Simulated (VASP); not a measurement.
Cr3Ni, 4 atoms in the cell. The structure is cubic, space group Fm-3m (No. 225). Conventional cell: a = 5.760 Å, b = 5.760 Å, c = 5.760 Å, α = 90.00°, β = 90.00°, γ = 90.00°. Around Ni (site symmetry m-3m) lie 8 Cr at 2.49 Å. Cr (site symmetry m-3m) is surrounded by 8 Cr at 2.49 Å. Around Cr (site symmetry -43m) lie 4 Ni at 2.49 Å and 4 Cr at 2.49 Å. The cell comes from a database or a generator and needn't be the stable form of this composition.

| Property | Result |
| --- | --- |
| Program | VASP 6.6.1 |
| Task | single point |
| Functional | PBE |
| Potentials or basis | VASP PAW PBE potentials, release 64 (Ni, Cr_pv) |
| Cutoff | 520 eV |
| k mesh | 8 × 8 × 8 |
| Occupations | fermi-dirac, width 0.05 eV |
| Spin | collinear spin, ferromagnetic start |
| Starting moments | [1.0, 3.0, 3.0, 3.0] μB |
| Further INCAR settings | ALGO = Normal; EDIFF = 1e-07; NBANDS = 35 |

Potentials or basis: VASP PAW PBE potentials, release 64 (Ni, Cr_pv).

The run is started by

```bash
$ cat potpaw_PBE.64/Ni/POTCAR potpaw_PBE.64/Cr_pv/POTCAR > POTCAR
$ mpirun -np 1 vasp_std > vasp.out
```

Hardware: 1 thread of Intel(R) Xeon(R) Platinum 8259CL CPU @ 2.50GHz (Skylake/Cascade Lake), with other jobs on the host.

Q: Estimate the wall time of this run.

A: It took 3.4 min on 1 thread of Intel(R) Xeon(R) Platinum 8259CL CPU @ 2.50GHz (Skylake/Cascade Lake), on a shared host, peak memory 0.23 GiB. Counts: scf iterations 26, k points 29.
